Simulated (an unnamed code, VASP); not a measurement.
**Cross-check of PtS2 between VASP and the unnamed code**

One calculation is typed for both programs; each brings its own data sets and cutoff. How far apart do they land?

Main program and level: unnamed code; plane waves, with VASP 6.6.1 beside it; single point at LDA and band structure at LDA.

### Step 1. The structure

Symmetry: P-3m1, No. 164, trigonal system. The conventional cell has a = 3.543 Å, b = 3.543 Å, c = 5.039 Å, α = 90.00°, β = 90.00°, γ = 120.00°. Pt has 6 S at 2.34 Å nearest. Nearest to S lie 3 Pt at 2.34 Å. Farther neighbours and most contacts between anions are not listed.

### Step 2. The unnamed code: single point, LDA

The unnamed code runs on its default PAW (the set named soft_2) files.

With cell and atoms fixed, the geometry can't cause a difference; cores, projectors, grids and the points listed under the comparison can.

input.yaml reads:

```yaml
crystal:
  lattice:
    - [3.5432, 0.0, 0.0]
    - [-1.7716, 3.0685012107, 0.0]
    - [0.0, 0.0, 5.0388]
  atoms:
    - { symbol: Pt, position: [0.0, 0.0, 0.0] }
    - { symbol: S, position: [0.3333333333, 0.6666666667, 0.227] }
    - { symbol: S, position: [0.6666666667, 0.3333333333, 0.773] }
hamiltonian:
  xc: lda
  pseudopotentials: { kind: paw }
kpoints:
  mp_grid: { grid: [7, 7, 5] }
scf:
  occupations: { method: fermi_dirac, width: 0.05 }
  n_extra_bands: 4
output:
  forces: true
  stress: true
  eigenvalues: true
  write_density: true
  write_potential: true
  elf: true
  volumetric_format: npy
```

On the command line:

```
$ dft run input.yaml --threads 2 --pin off --max-ram 4608MiB --backend cpu --events-out ev --progress --plain --runs-dir out
```

Numbers of over 12 decimals in the logs are rounded to 6 here.

Output:

```text
scf.n_extra_bands = 4 over 15 filled bands (N_el = 30.0): the run solves 19 bands
Engine: dft, aarch64-unknown-linux-gnu
Pseudopotentials: kind: paw
Pseudopotential: Pt, paw, valence charge 18, recommended cutoff 420 eV (normal), Pt.paw
Pseudopotential: S, paw, valence charge 6, recommended cutoff 420 eV (normal), S.paw
Functional definition: SPW92
  exchange = slater_x
  correlation = pw_c
Crystal: 3 atoms, lattice volume = 54.783 Å³
Basis set: ecut = 420 eV, 1043 PW (Γ)
Bands: 19, of which v1, the nominal top of the filled ones, is band 15 counted from 1 (14 counted from 0)
Symmetry: 12 space group operations
Space group: P-3m1 (ITA 164), of the structure as read, at distance tolerance 3.8e-5 Å
k-points: 32 of 245
Non-local potential: Pt, projectors of the file, l = 0: 3, l = 1: 2, l = 2: 2, l = 3: 1
Non-local potential: S, projectors of the file, l = 0: 2, l = 1: 2, l = 2: 2
PAW form: soft (Blöchl's): semilocal exchange-correlation on the pseudo side does not see the compensation charge
PAW frozen core: Pt, regenerated for the run's functional, and the local potential with it (the file was generated under x = pbe(κ = 0.804, μ = 0.219515), c = pbe(β = 0.066725))
PAW frozen core: S, regenerated for the run's functional, and the local potential with it (the file was generated under x = pbe(κ = 0.804, μ = 0.219515), c = pbe(β = 0.066725))
PAW one-centre angular grid: Pt, 590 points (default); XC on 64 Gauss nodes
PAW one-centre angular grid: S, 110 points (default); XC on 64 Gauss nodes
Initial density: superposition of atomic densities (neutral atoms: chi_scale 0, normalization atom), corrected by the library's trained network
Initial wavefunctions: pseudopotential atomic-orbital guess
Functional: x = slater, c = lda
SCF iter   1: F=—  HF=-13985.305553 eV  |F-HF|=—  |Δ(HF+E_count)|=         —  Δρ=6.27e-3  dr2=2.29e-2  ethr=1.77e-3  ⟨swp⟩=5.6  Hψ=3074  notcnv=0
preconditioner: auto → Resta (q_TF=auto, 2.468 Å⁻¹)  ε∞=6.7  [insulator: Δε(μ)=0.739 eV  Ē_g=9.875 eV  σ=0.050 eV  W_gap=1.00  n_scr=20 (ndim 8)  ℏωp=23.5 eV  f_vac=0.021  D(μ)=0.00/eV (n_scr^D=0)  ε∞_Penn≈6.7]
SCF iter   2: F=—  HF=-13985.301864 eV  |F-HF|=—  |Δ(HF+E_count)|=   3.69e-3  Δρ=3.28e-3  dr2=3.97e-3  ethr=7.63e-5  ⟨swp⟩=1.7  Hψ=896  notcnv=0
SCF iter   3: F=—  HF=-13985.301015 eV  |F-HF|=—  |Δ(HF+E_count)|=   8.49e-4  Δρ=1.12e-3  dr2=7.33e-4  ethr=1.32e-5  ⟨swp⟩=2.2  Hψ=901  notcnv=0
SCF iter   4: F=—  HF=-13985.300913 eV  |F-HF|=—  |Δ(HF+E_count)|=   1.01e-4  Δρ=2.70e-4  dr2=3.91e-5  ethr=2.44e-6  ⟨swp⟩=2.2  Hψ=772  notcnv=0
SCF iter   5: F=—  HF=-13985.300912 eV  |F-HF|=—  |Δ(HF+E_count)|=   1.14e-6  Δρ=5.33e-5  dr2=1.92e-6  ethr=1.30e-7  ⟨swp⟩=2.2  Hψ=884  notcnv=0
SCF iter   6: F=—  HF=-13985.300912 eV  |F-HF|=—  |Δ(HF+E_count)|=   1.48e-7  Δρ=1.41e-5  dr2=1.46e-7  ethr=6.41e-9  ⟨swp⟩=2.0  Hψ=902  notcnv=0
SCF iter   7: F=-13985.300913 eV  HF=-13985.300913 eV  |F-HF|=6.35e-10  |Δ(HF+E_count)|=   5.85e-8  Δρ=3.16e-6  dr2=9.18e-9  ethr=3.33e-10  ⟨swp⟩=8.8  Hψ=3870  notcnv=0
SCF 1 converged in 7 iterations: F = -13985.300913 eV  dr2 = 9.18e-9
  greatest PAW one-centre occupation: 1.000 electrons in one spin orbital (limit 2), on the Pt atom at site 0 (counted from 0), in its partial waves of l = 0
SCF converged after 7 iterations
Free energy (F): -13985.300913 eV
Harris-Foulkes:  -13985.300913 eV  (|F-HF|=6.35e-10)
Internal energy: -13985.300883 eV  (E = F + TS)
E sigma→0 (E₀):  -13985.300898 eV
Entropy (-TS):   -0.000030 eV (-0.010 meV/atom)
Fermi energy:    11.112212 eV
--- Per-component energies (eV) ---
  E_band       = -328.546570
  E_kinetic    = 855.564442
  E_local      = -3150.348620  (includes V_loc(G=0)·N_el)
  E_nonlocal   = 264.307558
  E_hartree    = 1243.914209
  E_xc         = -454.475045
  E_vxc        = -480.273039  (∫ρ·V_xc dr)
  E_paw        = -10314.829478  (= ΣΔE_a)
  E_vpaw       = -305.627634  (= ΣTr[D̂ρ^β])
  E_aug_tail   = 0.000161  (compensation charges beyond the density's cutoff)
  E_ewald      = -2430.204375
  E_core_change = 0.770265  (= ΣΔE_core)
  E_smearing   = -0.000030  (= −TS)
  E_closure    = 0.000000  (closes the sum)
  Σ components = -13985.300913   (vs F -13985.300913, Δ=0.00e0)
--- Forces (eV/Å), atoms counted from 1 ---
  atom   1  Pt    -0.00000000    -0.00000000     0.00000000
  atom   2  S     -0.00000000     0.00000000     0.80731410
  atom   3  S      0.00000000    -0.00000000    -0.80731410
  max |Σ_I F_I| component: 2.22e-16 eV/Å
--- Stress (GPa, compression-positive) ---
        3.716235       0.000000       0.000000
        0.000000       3.716235       0.000000
        0.000000       0.000000       3.393582
  P = ⅓ Tr σ = 3.6087 GPa (36.087 kbar)
--- Band table (eV; the first three rows and the last of 32) ---
  k-point 0: bands = [... 11 lower, 8.9109, 9.5850, 9.5850, 10.5912, 13.1461, 13.1461, 15.3355, 16.1997]
  k-point 1: bands = [... 11 lower, 8.7545, 9.5177, 9.5177, 10.2530, 13.3060, 13.3060, 15.4473, 16.8367]
  k-point 2: bands = [... 11 lower, 8.2772, 9.4141, 9.4141, 9.8663, 13.5794, 13.5794, 15.9094, 17.7106]
  k-point 31: bands = [... 11 lower, 7.2316, 7.4985, 8.6423, 9.1124, 12.5284, 12.9345, 17.4416, 17.8931]
```

Run time: 1.5 s. Hardware: 2 threads of Arm Neoverse V1, shared host; peak memory 0.38 GiB; 2.8 s of CPU time.

The run ends at a pressure of 3.61 GPa, with forces up to 0.81 eV/Å.

### Step 3. VASP: single point, LDA

The same cell, functional (in two slightly different forms), mesh and smearing now go to VASP, with its own data sets and cutoff.

Lines of VASP's logs that name or quote its potential files are left out.

INCAR reads:

```
SYSTEM = PtS2
PREC = Accurate
ENCUT = 400
EDIFF = 1E-06
NELM = 100
ISMEAR = -1
SIGMA = 0.05
LREAL = .FALSE.
ALGO = Normal
GGA = CA
NBANDS = 17
LASPH = .TRUE.
LORBIT = 11
LWAVE = .FALSE.
LCHARG = .TRUE.
ISIF = 2
LELF = .TRUE.
LVHAR = .TRUE.
```

POSCAR reads:

```
PtS2
1.0
    3.5432000000      0.0000000000      0.0000000000
   -1.7716000000      3.0685012107      0.0000000000
    0.0000000000      0.0000000000      5.0388000000
Pt S
1 2
Direct
    0.0000000000      0.0000000000      0.0000000000
    0.3333333333      0.6666666667      0.2270000000
    0.6666666667      0.3333333333      0.7730000000
```

KPOINTS reads:

```
Automatic mesh
0
Gamma
7 7 5
0 0 0
```

The projector-augmented-wave data sets are Pt and S (LDA family, release 64).

On the command line:

```
$ mpirun -np 4 vasp_std
```

Output:

```text
[banner, memory and clock lines left out]
running    4 mpi-ranks, on    1 nodes
 distrk:  each k-point on    4 cores,    1 groups
 distr:  one band on    1 cores,    4 groups

 POSCAR found type information on POSCAR PtS
 POSCAR found :  2 types and       3 ions
 LDA part: xc-table for (Slater(with rela. corr.)+CA(PZ))
 , standard interpolation
|                                                                             |
|           W    W    AA    RRRRR   N    N  II  N    N   GGGG   !!!           |
|           W    W   A  A   R    R  NN   N  II  NN   N  G    G  !!!           |
|           W    W  A    A  R    R  N N  N  II  N N  N  G       !!!           |
|           W WW W  AAAAAA  RRRRR   N  N N  II  N  N N  G  GGG   !            |
|           WW  WW  A    A  R   R   N   NN  II  N   NN  G    G                |
|           W    W  A    A  R    R  N    N  II  N    N   GGGG   !!!           |
|                                                                             |
|     The number of bands has been changed from the values supplied in        |
|     The orbitals not found in the WAVECAR file will be initialized with     |
|     random numbers, which is usually adequate. For correlated               |
|     calculations, however, you should redo the groundstate calculation.     |
|     I found NBANDS = 17. Now, NBANDS = 20.                                  |
|                                                                             |

 POSCAR, INCAR and KPOINTS ok, starting setup
 FFT: planning ... GRIDC
 FFT: planning ... GRID_SOFT
 FFT: planning ... GRID
 WAVECAR not read
 entering main loop
       N       E                     dE             d eps       ncg     rms          rms(c)
DAV:   1     0.838909414322E+02    0.83891E+02   -0.88129E+03  1344   0.786E+02
DAV:   2    -0.156486872022E+02   -0.99540E+02   -0.95757E+02  1532   0.182E+02
DAV:   3    -0.194989055543E+02   -0.38502E+01   -0.38245E+01  1628   0.358E+01
DAV:   4    -0.195361138847E+02   -0.37208E-01   -0.37195E-01  1536   0.393E+00
DAV:   5    -0.195367219309E+02   -0.60805E-03   -0.60802E-03  1644   0.495E-01    0.201E+01
DAV:   6    -0.183776733008E+02    0.11590E+01   -0.50783E+00  1384   0.213E+01    0.122E+01
DAV:   7    -0.181634386944E+02    0.21423E+00   -0.98929E-01  1348   0.953E+00    0.609E+00
DAV:   8    -0.181238668115E+02    0.39572E-01   -0.57578E-02  1508   0.181E+00    0.958E-01
DAV:   9    -0.181213155684E+02    0.25512E-02   -0.65850E-03  1424   0.713E-01    0.218E-01
DAV:  10    -0.181213676651E+02   -0.52097E-04   -0.77053E-04  1552   0.175E-01    0.996E-02
DAV:  11    -0.181213696365E+02   -0.19714E-05   -0.45578E-05  1512   0.646E-02    0.309E-02
DAV:  12    -0.181213678608E+02    0.17757E-05   -0.73448E-06  1436   0.264E-02    0.669E-03
DAV:  13    -0.181213677681E+02    0.92735E-07   -0.76800E-07   856   0.572E-03
   1 F= -.18121368E+02 E0= -.18121354E+02  d E =-.278758E-04
```

OUTCAR, selected parts (step 3):

```text
ion  position               nearest neighbor table
   1  0.000  0.000  0.000-   2 2.34   3 2.34   3 2.34   2 2.34   3 2.34   2 2.34
   2  0.333  0.667  0.227-   1 2.34   1 2.34   1 2.34
   3  0.667  0.333  0.773-   1 2.34   1 2.34   1 2.34

  LATTYP: Found a hexagonal cell.
 ALAT       =     3.5432000000
 C/A-ratio  =     1.4221043125

 Subroutine GETGRP returns: Found 12 space group operations
 (whereof 12 operations were pure point group operations)

The static configuration has the point symmetry D_3d.

 Found     32 irreducible k-points:

   k-points           NKPTS =     32   k-points in BZ     NKDIM =     32   number of bands    NBANDS=     20

   dimension x,y,z NGX =    24 NGY =   24 NGZ =   36
   dimension x,y,z NGXF=    48 NGYF=   48 NGZF=   72

   ENCUT  =  400.0 eV  29.40 Ry    5.42 a.u.   5.78  5.78  8.22*2*pi/ulx,y,z

   NELECT =      22.0000    total number of electrons

 k-points in reciprocal lattice and weights: Automatic mesh
   0.00000000  0.00000000  0.00000000       0.004
   0.14285714  0.00000000  0.00000000       0.024
   0.28571429  0.00000000  0.00000000       0.024
   0.42857143  0.00000000  0.00000000       0.024
   0.14285714  0.14285714  0.00000000       0.024
   0.28571429  0.14285714  0.00000000       0.049
   0.42857143  0.14285714  0.00000000       0.024
   0.28571429  0.28571429  0.00000000       0.024
   0.00000000  0.00000000  0.20000000       0.008
[...]
0.42857143  0.14285714  0.40000000       0.049
   0.28571429  0.28571429  0.40000000       0.049

 average (electrostatic) potential at core
       1 -68.6042       2 -85.8751       3 -85.8751

 E-fermi :   6.9993

 k-point     1 :       0.0000    0.0000    0.0000
  band No.  band energies     occupation
    ...
      7       2.5887      2.00000
      8       4.8035      2.00000
      9       5.4735      2.00000
     10       5.4735      2.00000
     11       6.4775      1.99994
     12       9.0307      0.00000
     13       9.0307      0.00000
     14      11.2494      0.00000
     15      12.1320      0.00000
     16      14.4428      0.00000
    ...

 k-point     2 :       0.1429    0.0000    0.0000
  band No.  band energies     occupation
    ...
      7       2.4046      2.00000
      8       4.1065      2.00000
      9       5.4030      2.00000
     10       5.4515      2.00000
     11       6.5536      1.99973
     12       8.1681      0.00000
     13       8.8635      0.00000
     14      12.2511      0.00000
     15      13.0614      0.00000
     16      14.1296      0.00000
    ...

 k-point     3 :       0.2857    0.0000    0.0000
  band No.  band energies     occupation
    ...
      7       2.2546      2.00000
      8       3.4454      2.00000
      9       4.8844      2.00000
     10       4.8941      2.00000
     11       5.6255      2.00000
     12       8.1400      0.00000
     13       8.9956      0.00000
     14      11.9018      0.00000
     15      14.2669      0.00000
     16      15.1813      0.00000
    ...

  Total        1.2485889      1.2485889      1.1501290      0.0000000      0.0000000      0.0000000
  in kB       36.5158125     36.5158125     33.6362857      0.0000000      0.0000000      0.0000000
  external PRESSURE =      35.5559702 kB  Pullay stress =       0.0000000 kB

  energy-cutoff  :      400.00
  volume of cell :       54.78
      direct lattice vectors                 reciprocal lattice vectors
     3.543200000  0.000000000  0.000000000     0.282230752  0.162946001  0.000000000
    -1.771600000  3.068501211  0.000000000     0.000000000  0.325892001  0.000000000
     0.000000000  0.000000000  5.038800000     0.000000000  0.000000000  0.198459951

 POSITION                                       TOTAL-FORCE (eV/Angst)
 -----------------------------------------------------------------------------------
      0.00000      0.00000      0.00000         0.000000      0.000000      0.000000
     -0.00000      2.04567      1.14381        -0.000000      0.000000      0.806305
      1.77160      1.02283      3.89499         0.000000     -0.000000     -0.806305
 -----------------------------------------------------------------------------------
    total drift:                                0.000000     -0.000000     -0.000000

  FREE ENERGIE OF THE ION-ELECTRON SYSTEM (eV)
  ---------------------------------------------------
  free  energy   TOTEN  =       -18.1213677681 eV

  energy  without entropy=      -18.1213398922  energy(sigma->0) =      -18.12135383

 total charge
# of ion       s       p       d       tot
------------------------------------------
    1        0.733   0.867   8.047   9.646
    2        1.358   2.289   0.000   3.647
    3        1.358   2.289   0.000   3.647
--------------------------------------------------
tot          3.449   5.444   8.047  16.940

[... 3 further parts left out ...]
```

At this level the cell is under a pressure of 3.6 GPa, so at these settings it is away from equilibrium.

### Step 4. Side by side

Known differences besides the potentials themselves: the two LDA forms differ slightly; the data sets hold 30 valence electrons in the unnamed code (default PAW (the set named soft_2) files) and 22 in VASP; the cutoff is 420 eV in the unnamed code and 400 eV in VASP; VASP's log shows a relativistic correction to its local exchange, the unnamed code's none. Total energies have different zeros and are not compared.

The two programs side by side:

```tsv
quantity	unnamed code	VASP	difference
pressure (GPa)	3.61	3.56	+0.05
gap on the k mesh (eV)	0.767	0.774	-0.007
```

Forces (eV/Å; atoms numbered as in POSCAR):

```tsv
atom	unnamed code x, y, z	VASP x, y, z
Pt1	0.000, 0.000, 0.000	0.000, 0.000, 0.000
S2	0.000, 0.000, 0.807	0.000, 0.000, 0.806
S3	0.000, 0.000, -0.807	0.000, 0.000, -0.806
```

The forces differ by 0.5 meV/Å r.m.s., which is 0.1 % of the r.m.s. force of 0.38 eV/Å (both taken over all components). A gap on the mesh is an upper bound, since the band edges may lie between its points; neither run holds spin-orbit coupling, which can move the band edges of a compound of Pt. The unnamed code's pressure holds a Pulay correction of 0.03 GPa; VASP's holds none.

### Step 5. VASP: band structure, LDA

The same path points are solved in both programs, so levels can be compared one by one. The cell compared in this pair holds 52.59 Å³, against 54.78 Å³ for the pair before.

INCAR reads:

```
SYSTEM = PtS2
PREC = Accurate
ENCUT = 400
EDIFF = 1E-06
NELM = 100
ISMEAR = -1
SIGMA = 0.05
LREAL = .FALSE.
ALGO = Normal
GGA = CA
NBANDS = 24
LASPH = .TRUE.
LORBIT = 11
LWAVE = .FALSE.
LCHARG = .FALSE.
KPAR = 4
```

POSCAR reads:

```
PtS2
1.0
    3.4953130487      0.0000000000      0.0000000000
   -1.7476565244      3.0270298944      0.0000000000
    0.0000000000      0.0000000000      4.9706997601
Pt S
1 2
Direct
    0.0000000000      0.0000000000      0.0000000000
    0.3333333333      0.6666666667      0.2270000000
    0.6666666667      0.3333333333      0.7730000000
```

KPOINTS reads:

```
Automatic mesh
0
Gamma
8 8 5
0 0 0
```

KPOINTS_OPT reads:

```
Line mode
16
Line-mode
Reciprocal
  0.00000000   0.00000000   0.00000000 GAMMA
  0.50000000   0.00000000   0.00000000 M

  0.50000000   0.00000000   0.00000000 M
  0.33333333   0.33333333   0.00000000 K

  0.33333333   0.33333333   0.00000000 K
  0.00000000   0.00000000   0.00000000 GAMMA

  0.00000000   0.00000000   0.00000000 GAMMA
  0.00000000   0.00000000   0.50000000 A

  0.00000000   0.00000000   0.50000000 A
  0.50000000   0.00000000   0.50000000 L

  0.50000000   0.00000000   0.50000000 L
  0.33333333   0.33333333   0.50000000 H

  0.33333333   0.33333333   0.50000000 H
  0.00000000   0.00000000   0.50000000 A

  0.50000000   0.00000000   0.50000000 L
  0.50000000   0.00000000   0.00000000 M

  0.33333333   0.33333333   0.00000000 K
  0.33333333   0.33333333   0.50000000 H
```

On the command line:

```
$ mpirun -np 4 vasp_std
```

Output:

```text
[banner, memory and clock lines left out]
running    4 mpi-ranks, on    1 nodes
[...]
LDA part: xc-table for (Slater(with rela. corr.)+CA(PZ))
 , standard interpolation
 POSCAR, INCAR and KPOINTS ok, starting setup
[...]
entering main loop
       N       E                     dE             d eps       ncg     rms          rms(c)
DAV:   1     0.846237436752E+02    0.84624E+02   -0.85402E+03  2000   0.655E+02
DAV:   2    -0.155048708505E+02   -0.10013E+03   -0.94955E+02  2376   0.166E+02
DAV:   3    -0.194240404075E+02   -0.39192E+01   -0.38984E+01  2448   0.316E+01
DAV:   4    -0.194589994589E+02   -0.34959E-01   -0.34955E-01  2240   0.339E+00
[...]
DAV:  10    -0.180252883869E+02   -0.21529E-04   -0.36889E-04  2456   0.113E-01    0.107E-01
DAV:  11    -0.180252937103E+02   -0.53235E-05   -0.22915E-05  2296   0.394E-02    0.366E-02
DAV:  12    -0.180252932491E+02    0.46124E-06   -0.48403E-06  2472   0.174E-02
   1 F= -.18025293E+02 E0= -.18025288E+02  d E =-.951745E-05
 Start KPOINTS_OPT (optional k-point list driver)
k-point batch [1-40\144]
       N       E                     dE             ncg
DAV:   1     0.515596953203E+04   -0.16847E+05     1968
DAV:   2     0.115050280631E+04   -0.40055E+04     2360
DAV:   3     0.100751248884E+04   -0.14299E+03     2464
DAV:   4     0.100606461231E+04   -0.14479E+01     2312
DAV:   5     0.100603706045E+04   -0.27552E-01     2528
DAV:   6     0.100603636578E+04   -0.69467E-03     2376
DAV:   7     0.100603634649E+04   -0.19289E-04     2488
DAV:   8     0.100603634601E+04   -0.48407E-06     1816
[...]
k-point batch [121-144\144]
       N       E                     dE             ncg
DAV:   1     0.110438519440E+05   -0.14228E+05     1168
DAV:   2     0.863210648645E+04   -0.24117E+04     1480
DAV:   3     0.854990274092E+04   -0.82204E+02     1440
DAV:   4     0.854907920583E+04   -0.82354E+00     1432
DAV:   5     0.854906316939E+04   -0.16036E-01     1512
DAV:   6     0.854906275738E+04   -0.41202E-03     1424
DAV:   7     0.854906274557E+04   -0.11810E-04     1512
DAV:   8     0.854906274528E+04   -0.29376E-06     1152
```

Hardware: 4 MPI ranks of AMD EPYC 7R43 (Zen 3), shared host.

(Part 1 of 2 ends here.)

[Lines on the potential files, build, host, timing and source positions are cut from VASP's logs without a mark.]

[Logs are printed without paths, hosts, clocks, repeated set-up lines and the standing remarks that a program may print on its own settings, such as how far it seeks lower states.]

[Hosts, paths, dates, database ids (printed as entryN), source tags and the programs' standing remarks are cut or masked in the printed files.]
